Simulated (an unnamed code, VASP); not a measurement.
# AlN: VASP beside the unnamed code, part 2 of 2

One calculation is typed for both programs; each brings its own data sets. How far apart do they land? The cell is taken from a series of runs on this material, whose earlier steps may have relaxed, scaled, displaced or heated it; both programs get it as it stands.

VASP 6.6.1 and the unnamed code.

So far: The starting structure; VASP: zone-centre phonons, PBE, pair 1.

## (3) the unnamed code: zone-centre phonons, PBE, pair 1

Level of this step: the unnamed code beside VASP: Kohn-Sham DFT, plane waves, PBE (unnamed code).

The unnamed code runs on its PAW soft_1 files.

The same cell, functional and mesh now go to the unnamed code, which takes its cutoff from its data sets.

The input, input.yaml:

```yaml
crystal:
  lattice:
    - [0.0, 2.1572330606, 2.2456136774]
    - [2.1572330606, 0.0, 2.2456136774]
    - [2.1572330606, 2.1572330606, 0.0]
  atoms:
    - { symbol: "N", position: [0.25, 0.25, 0.25] }
    - { symbol: Al, position: [0.0, 0.0, 0.0] }
kpoints:
  mp_grid: { grid: [12, 12, 12] }
hamiltonian:
  xc: pbe
  pseudopotentials: { kind: paw, paw: { folder: soft_1 } }
scf:
  occupations: { method: fixed }
output:
  eigenvalues: true
phonons:
  method: dfpt
  dielectric: true
  rigid_motions: translations
```

On the command line:

```bash
dft run input.yaml --threads 4 --pin off --max-ram 10240MiB --backend cpu --events-out ev --progress --plain --runs-dir out
```

Numbers of over 12 decimals in the logs are rounded to 6 here.

What it wrote:

```text
Engine: dft, aarch64-unknown-linux-gnu
Pseudopotentials: kind: paw
Pseudopotential: N, paw, valence charge 5, recommended cutoff 420 eV (normal), soft_1/N.paw
Pseudopotential: Al, paw, valence charge 3, recommended cutoff 420 eV (normal), soft_1/Al.paw
Functional definition: PBE
  parameter kappa = 0.804
  parameter beta = 0.066725
  exchange = pbe_x(kappa = kappa, mu = beta*pi^2/3)
  correlation = pbe_c(beta = beta)
Crystal: 2 atoms, lattice volume = 20.901 Å³
Basis set: ecut = 420 eV, 403 PW (Γ), exchange–correlation on 48×48×48 points (8 copies of the dense FFT grid, shifted against one another)
Bands: 8, of which v1, the nominal top of the filled ones, is band 4 counted from 1 (3 counted from 0)
Symmetry: 8 space group operations
k-points: 868 of 1728 (irreducible under 1 space group operation, time reversal used)
Non-local potential: N, projectors of the file, l = 0: 2, l = 1: 2, l = 2: 1
Non-local potential: Al, projectors of the file, l = 0: 2, l = 1: 2, l = 2: 1
PAW form: soft (Blöchl's): semilocal exchange-correlation on the pseudo side does not see the compensation charge
PAW one-centre angular grid: N, 110 points (default); XC on 64 Gauss nodes
PAW one-centre angular grid: Al, 110 points (default); XC on 64 Gauss nodes
Initial density: superposition of atomic densities (chi_scale 0.1, normalization cell, long waves kept (reshape's long-wave potential 0.00 eV rms))
Initial wavefunctions: pseudopotential atomic-orbital guess
Functional: x = pbe(κ = 0.804, μ = 0.219515), c = pbe(β = 0.066725)
SCF iter   1: F=—  HF=-925.641839 eV  |F-HF|=—  |Δ(HF+E_count)|=         —  Δρ=1.39e-1  dr2=4.91e0  ethr=3.10e-3  ⟨swp⟩=4.0  Hψ=44838  notcnv=0  defer=97
preconditioner: auto → none  [insulator: Δε(μ)=5.359 eV  Ē_g=16.521 eV  n_scr=0 (ndim 8)  ℏωp=23.0 eV  f_vac=0.000  ε∞_Penn≈2.9]
SCF iter   2: F=—  HF=-924.421036 eV  |F-HF|=—  |Δ(HF+E_count)|=    1.22e0  Δρ=7.77e-2  dr2=7.60e-1  ethr=3.10e-3  ⟨swp⟩=2.8  Hψ=21689  notcnv=0  defer=1328
SCF iter   3: F=—  HF=-924.208318 eV  |F-HF|=—  |Δ(HF+E_count)|=   2.13e-1  Δρ=2.33e-2  dr2=5.72e-2  ethr=3.10e-3  ⟨swp⟩=2.4  Hψ=15258  notcnv=0  defer=1536
SCF iter   4: F=—  HF=-924.201355 eV  |F-HF|=—  |Δ(HF+E_count)|=   6.96e-3  Δρ=1.30e-3  dr2=1.65e-4  ethr=7.16e-4  ⟨swp⟩=2.0  Hψ=9930  notcnv=0  defer=1734
SCF iter   5: F=—  HF=-924.201304 eV  |F-HF|=—  |Δ(HF+E_count)|=   5.11e-5  Δρ=4.00e-4  dr2=8.39e-6  ethr=2.06e-6  ⟨swp⟩=2.7  Hψ=11028  notcnv=0  defer=1733
SCF iter   6: F=—  HF=-924.201306 eV  |F-HF|=—  |Δ(HF+E_count)|=   1.98e-6  Δρ=2.77e-5  dr2=9.37e-8  ethr=1.05e-7  ⟨swp⟩=2.0  Hψ=9866  notcnv=0  defer=83
SCF iter   7: F=—  HF=-924.201306 eV  |F-HF|=—  |Δ(HF+E_count)|=   6.75e-7  Δρ=4.03e-6  dr2=1.89e-9  ethr=1.17e-9  ⟨swp⟩=2.7  Hψ=11003  notcnv=0  defer=40
SCF iter   8: F=-924.201306 eV  HF=-924.201306 eV  |F-HF|=2.27e-12  |Δ(HF+E_count)|=   3.52e-9  Δρ=2.20e-7  dr2=5.86e-12  ethr=1.25e-12  ⟨swp⟩=6.9  Hψ=38389  notcnv=0
SCF 1 converged in 8 iterations: F = -924.201306 eV  dr2 = 5.86e-12
  greatest PAW one-centre occupation: 0.790 electrons in one spin orbital (limit 2), on the N atom at site 0 (counted from 0), in its partial waves of l = 0
NSCF: frozen V_eff on 3 k-points
DFPT response loops at Γ: preconditioner auto → none (the input reference at scf.mixing.eps_inf says where Resta's filter doesn't serve); β = 0.50; Broyden in place of MSR1
SCF converged after 8 iterations
Free energy (F): -924.201306 eV
Harris-Foulkes:  -924.201306 eV  (|F-HF|=2.27e-12)
Internal energy: -924.201306 eV  (E = F + TS)
E sigma→0 (E₀):  -924.201306 eV
Fermi energy:    7.008091 eV
--- Per-component energies (eV) ---
  E_band       = 15.159442
  E_kinetic    = 156.563063
  E_local      = -209.289902  (includes V_loc(G=0)·N_el)
  E_nonlocal   = 44.628408
  E_hartree    = 77.153002
  E_xc         = -99.019631
  E_vxc        = -106.942635  (∫ρ·V_xc dr)
  E_paw        = -597.881942  (= ΣΔE_a)
  E_vpaw       = -24.106336  (= ΣTr[D̂ρ^β])
  E_aug_tail   = 0.000869  (compensation charges beyond the density's cutoff)
  E_ewald      = -296.355174
  E_smearing   = -0.000000  (= −TS)
  E_closure    = 0.000000  (closes the sum)
  Σ components = -924.201306   (vs F -924.201306, Δ=0.00e0)
--- Band table (eV; the first three rows and the last of 868) ---
  k-point 0: bands = ["-8.0114", "6.8165", "6.9977", "6.9977", "11.0856", "19.4742", "19.4742", "19.5093"]
  k-point 1: bands = ["-7.9099", "6.3374", "6.8420", "6.9699", "11.5744", "19.1669", "19.5932", "19.6007"]
  k-point 2: bands = ["-7.6160", "5.0862", "6.7146", "6.8963", "12.5140", "18.4881", "19.5524", "19.7642"]
  k-point 867: bands = ["-5.9767", "1.1073", "6.2837", "6.6305", "14.2164", "16.7785", "17.7881", "18.4325"]
--- Phonons (Γ-DFPT): 4 representative perturbations + reference, on 868 of 1728 k-points (Σ response iterations 12) ---
  k mesh reduced under 1 symmetry operation, with k and −k counted as one. Each operation leaves every solved perturbation unchanged. A smaller set is not considered because the run solves the response to a homogeneous field
  ASR residual: 8.767e-5 → 0.000e0 eV/Å²; symmetrization residual: 1.613e-6 eV/Å²
  ASR residual per site (eV/Å²): 8.77e-5 4.88e-5
  Γ frequencies (cm⁻¹): 0.00 0.00 0.00 646.39 646.39 665.40
  ε∞ (high-frequency dielectric tensor):
        4.598816     0.000000    -0.000000
        0.000000     4.598816    -0.000000
        0.000000     0.000000     4.581850
  ε⁰ (static dielectric tensor: ions relaxed, cell fixed):
        8.539601     0.000000     0.000000
        0.000000     8.539601    -0.000000
        0.000000     0.000000     8.388103
  ε⁰ − ε∞ (ionic part):
        3.940785     0.000000     0.000000
        0.000000     3.940785     0.000000
        0.000000     0.000000     3.806253
  softest optical mode at Γ: 646.39 cm⁻¹; the repairs (sum rule, projections) moved no ω² at Γ by more than (1.37 cm⁻¹)²
  Born effective charges Z* (e; rows j = field, columns β = displacement):
    site 0:
        -2.53937   -0.00000   -0.00000
        -0.00000   -2.53937   -0.00000
        -0.00000    0.00000   -2.56905
    site 1:
         2.53937    0.00000    0.00000
         0.00000    2.53937    0.00000
         0.00000   -0.00000    2.56905
  Z* charge neutrality: 5.236e-6 e pre-enforcement
  k-mesh period / interband length: 36.6 Å / 1.77 Å = 20.69 at k = (0.0000, 0.0000, 0.0000), direct gap 4.088 eV — 14 or more, which is no proof of convergence
  optical modes at Γ without the LO–TO term, one row a degenerate level:
      ω (cm⁻¹)  modes    IR ((D/Å)²/amu)
        646.39      2            32.2697
        665.40      1            16.5143
  optical modes at Γ + LO–TO along q̂ = [1.0000, 0.0000, 0.0000]:
      ω (cm⁻¹)  modes    IR ((D/Å)²/amu)
        646.39      1            16.1349
        665.40      1            16.5143
        880.82      1            16.1349
  optical modes at Γ + LO–TO along q̂ = [0.0000, 1.0000, 0.0000]:
      ω (cm⁻¹)  modes    IR ((D/Å)²/amu)
        646.39      1            16.1349
        665.40      1            16.5143
        880.82      1            16.1349
  optical modes at Γ + LO–TO along q̂ = [0.0000, 0.0000, 1.0000]:
      ω (cm⁻¹)  modes    IR ((D/Å)²/amu)
        646.39      2            32.2697
        900.31      1            16.5143
```

Elapsed: 18 s, on 4 threads of Arm Neoverse V2, shared host; peak memory 0.77 GiB.

## (4) Differences

Known differences besides the potentials themselves: fixed occupations in the unnamed code, narrow Gaussian smearing in VASP; the cutoff is 420 eV in the unnamed code and 600 eV in VASP. Total energies have different zeros and are not compared.

Compared:

```csv
quantity,unnamed code,VASP,difference
ε∞ xx,4.60,4.60,+0.07 %
ε∞ yy,4.60,4.60,+0.07 %
ε∞ zz,4.58,4.58,+0.09 %
Born charge of N1 (mean of the diagonal) (e),-2.55,-2.54,-0.01
Born charge of Al2 (mean of the diagonal) (e),2.55,2.54,+0.01
optical mode 1 to 2 (cm⁻¹),646.4,647.3,-0.15 %
optical mode 3 (cm⁻¹),665.4,666.2,-0.13 %
```

Modes are paired by rising frequency, not by their patterns, so a pair may set unlike modes beside each other; they are those without the splitting of longitudinal modes.

## (5) VASP: zone-centre phonons, PBE, pair 2

Second derivatives magnify differences that forces hide, and they need a tight electronic threshold. The cell compared in this pair holds 21.12 Å³, against 20.90 Å³ for the pair before.

The input, INCAR:

```
SYSTEM = AlN
PREC = Accurate
ENCUT = 600
EDIFF = 1E-08
NELM = 120
ISMEAR = 0
SIGMA = 0.01
LREAL = .FALSE.
ALGO = Normal
GGA = PE
NBANDS = 10
LORBIT = 11
LWAVE = .FALSE.
LCHARG = .FALSE.
ISIF = 2
IBRION = 8
LEPSILON = .TRUE.
LASPH = .TRUE.
GGA_COMPAT = .FALSE.
EFERMI = MIDGAP
KPAR = 2
```

The input, POSCAR:

```
AlN
1.0
    0.0000000000      2.1792456429      2.2239617781
    2.1792456429      0.0000000000      2.2239617781
    2.1792456429      2.1792456429      0.0000000000
N Al
1 1
Direct
    0.2500000000      0.2500000000      0.2500000000
    0.0000000000      0.0000000000      0.0000000000
```

The input, KPOINTS:

```
Automatic mesh
0
Gamma
12 12 12
0 0 0
```

Potentials, in the order of the species: N and Al (PBE family, release 64).

On the command line:

```bash
mpirun -np 2 vasp_std
```

What it wrote:

```text
[... set-up lines as in an earlier step ...]
 entering main loop
       N       E                     dE             d eps       ncg     rms          rms(c)
DAV:   1     0.148076703357E+02    0.14808E+02   -0.42757E+03  3300   0.757E+02
DAV:   2    -0.160688259349E+02   -0.30876E+02   -0.29550E+02  3914   0.160E+02
DAV:   3    -0.171938653203E+02   -0.11250E+01   -0.11232E+01  3868   0.306E+01
DAV:   4    -0.171995550878E+02   -0.56898E-02   -0.56894E-02  3690   0.226E+00
[...]
DAV:  12    -0.148453146946E+02   -0.90043E-07   -0.73953E-07  3620   0.758E-03    0.158E-03
DAV:  13    -0.148453146949E+02   -0.26654E-09   -0.18033E-07  3718   0.258E-03    0.928E-04
DAV:  14    -0.148453147021E+02   -0.71762E-08   -0.14057E-08  1972   0.915E-04
   1 F= -.14845315E+02 E0= -.14845315E+02  d E =0.000000E+00
 Linear response reoptimize wavefunctions to high precision
DAV:   1    -0.148453147032E+02   -0.10932E-08   -0.23211E-09  3558   0.366E-04
DAV:   2    -0.148453147032E+02    0.40359E-11   -0.14618E-11  1794   0.387E-05
 Linear response G [H, r] |phi>, progress :
  Direction:   1
[...]
first order change of Fermi-energy  -0.18090E-05
 force on displaced ion       2 direction 1 : -13.964   0.000   0.000
 Born effective charge ion    2 direction 1 :   2.532   0.000   0.000
 Linear response progress:
  Degree of freedom:   4/  4
       N       E                     dE             d eps       ncg     rms          rms(c)
RMM:   1    -0.592884222685E-02   -0.59288E-02   -0.32351E-03 13302   0.718E-01
RMM:   2    -0.537763472369E-02    0.55121E-03   -0.29774E-04  8684   0.156E-01    0.846E-02
RMM:   3    -0.529010849217E-02    0.87526E-04   -0.56844E-05  8986   0.542E-02    0.469E-02
RMM:   4    -0.530689092553E-02   -0.16782E-04   -0.51504E-05  8854   0.536E-02    0.833E-03
RMM:   5    -0.530596879242E-02    0.92213E-06   -0.19620E-06  9040   0.127E-02    0.959E-04
RMM:   6    -0.530442183637E-02    0.15470E-05   -0.34874E-08  9327   0.160E-03    0.451E-04
RMM:   7    -0.530284106821E-02    0.15808E-05   -0.98599E-09  9192   0.798E-04    0.504E-05
RMM:   8    -0.530284754097E-02   -0.64728E-08    0.31119E-12  9458   0.817E-05    0.264E-05
 first order change of Fermi-energy   0.66032E-04
 force on displaced ion       2 direction 3 :   0.000   0.000 -14.371
 Born effective charge ion    2 direction 3 :   0.000   0.000   2.546
 Born effective charges drift removed
 Linear response finished
```

Parts of OUTCAR (step 5):

```text
  Total        0.3372989      0.3372989     -0.0410694      0.0000000      0.0000000      0.0000000
  in kB       25.5832546     25.5832546     -3.1150079      0.0000000      0.0000000      0.0000000
  external PRESSURE =      16.0171671 kB  Pullay stress =       0.0000000 kB

 POSITION                                       TOTAL-FORCE (eV/Angst)
 -----------------------------------------------------------------------------------
      1.08962      1.08962      1.11198         0.000000      0.000000     -0.000000
      0.00000      0.00000      0.00000        -0.000000     -0.000000      0.000000
 -----------------------------------------------------------------------------------
    total drift:                               -0.000000     -0.000000      0.000000

 MACROSCOPIC STATIC DIELECTRIC TENSOR (including local field effects in DFT)
 ------------------------------------------------------
           4.606852     0.000000     0.000000
           0.000000     4.606852     0.000000
          -0.000000    -0.000000     4.595377
 ------------------------------------------------------

 MACROSCOPIC STATIC DIELECTRIC TENSOR IONIC CONTRIBUTION
 ------------------------------------------------------
           3.933344     0.000000    -0.000000
           0.000000     3.933344     0.000000
          -0.000000     0.000000     3.864686
 ------------------------------------------------------

[... 1 part as in an earlier step ...]

[... 1 further part left out ...]
```

## (6) the unnamed code: zone-centre phonons, PBE, pair 2

The same cell, functional and mesh now go to the unnamed code, which takes its cutoff from its data sets.

The cell is taken from a series of runs on this material, whose earlier steps may have relaxed, scaled, displaced or heated it; both programs get it as it stands.

input.yaml, the sections that differ from step 3:

```yaml
crystal:
  lattice:
    - [0.0, 2.1792456429, 2.2239617781]
    - [2.1792456429, 0.0, 2.2239617781]
    - [2.1792456429, 2.1792456429, 0.0]
  atoms:
    - { symbol: "N", position: [0.25, 0.25, 0.25] }
    - { symbol: Al, position: [0.0, 0.0, 0.0] }
# kpoints, hamiltonian, scf, output, phonons: as in step 3
```

On the command line:

```bash
dft run input.yaml --threads 4 --pin off --max-ram 10240MiB --backend cpu --events-out ev --progress --plain --runs-dir out
```

What it wrote:

```text
[...]
Crystal: 2 atoms, lattice volume = 21.124 Å³
Basis set: ecut = 420 eV, 411 PW (Γ), exchange–correlation on 48×48×48 points (8 copies of the dense FFT grid, shifted against one another)
Bands: 8, of which v1, the nominal top of the filled ones, is band 4 counted from 1 (3 counted from 0)
Symmetry: 8 space group operations
k-points: 868 of 1728 (irreducible under 1 space group operation, time reversal used)
[...]
optical modes at Γ + LO–TO along q̂ = [1.0000, 0.0000, 0.0000]:
      ω (cm⁻¹)  modes    IR ((D/Å)²/amu)
[...]
optical modes at Γ + LO–TO along q̂ = [0.0000, 1.0000, 0.0000]:
      ω (cm⁻¹)  modes    IR ((D/Å)²/amu)
[...]
650.28      1            16.3704
        874.76      1            16.1808
  optical modes at Γ + LO–TO along q̂ = [0.0000, 0.0000, 1.0000]:
      ω (cm⁻¹)  modes    IR ((D/Å)²/amu)
        640.96      2            32.3615
        884.46      1            16.3704
[key lines of the parts left out:]
SCF converged after 8 iterations
Free energy (F): -924.213034 eV
Fermi energy:    6.851729 eV
```

Wall time 18 s (4 threads of Arm Neoverse V2, shared host); peak memory 0.78 GiB.

## (7) Comparison

Compared:

```csv
quantity,unnamed code,VASP,difference
ε∞ xx,4.61,4.61,+0.07 %
ε∞ yy,4.61,4.61,+0.07 %
ε∞ zz,4.60,4.60,+0.08 %
Born charge of N1 (mean of the diagonal) (e),-2.55,-2.54,-0.01
Born charge of Al2 (mean of the diagonal) (e),2.55,2.54,+0.01
optical mode 1 to 2 (cm⁻¹),641.0,641.8,-0.13 %
optical mode 3 (cm⁻¹),650.3,651.1,-0.12 %
```

Modes are paired by rising frequency, not by their patterns, so a pair may set unlike modes beside each other; they are those without the splitting of longitudinal modes.

## (8) What came out

```
r.m.s. difference of the optical zone-centre modes, each program's sorted by frequency (zone-centre phonons, PBE, pair 1) : 0.91 cm⁻¹
r.m.s. difference of the optical zone-centre modes, each program's sorted by frequency (zone-centre phonons, PBE, pair 2) : 0.84 cm⁻¹
```

The r.m.s. difference of the optical zone-centre modes, each program's sorted by frequency is 0.91 cm⁻¹ (zone-centre phonons, PBE, pair 1). How closely two codes agree says nothing of how well the functional describes the real material.

[Lines on the potential files, build, host, timing and source positions are cut from VASP's logs without a mark.]

[Logs are printed without paths, hosts, clocks, repeated set-up lines and the standing remarks that a program may print on its own settings, such as how far it seeks lower states.]

[Hosts, paths, dates, database ids (printed as entryN), source tags and the programs' standing remarks are cut or masked in the printed files.]

[VASP runs that did not converge can be left out without a line of their own.]
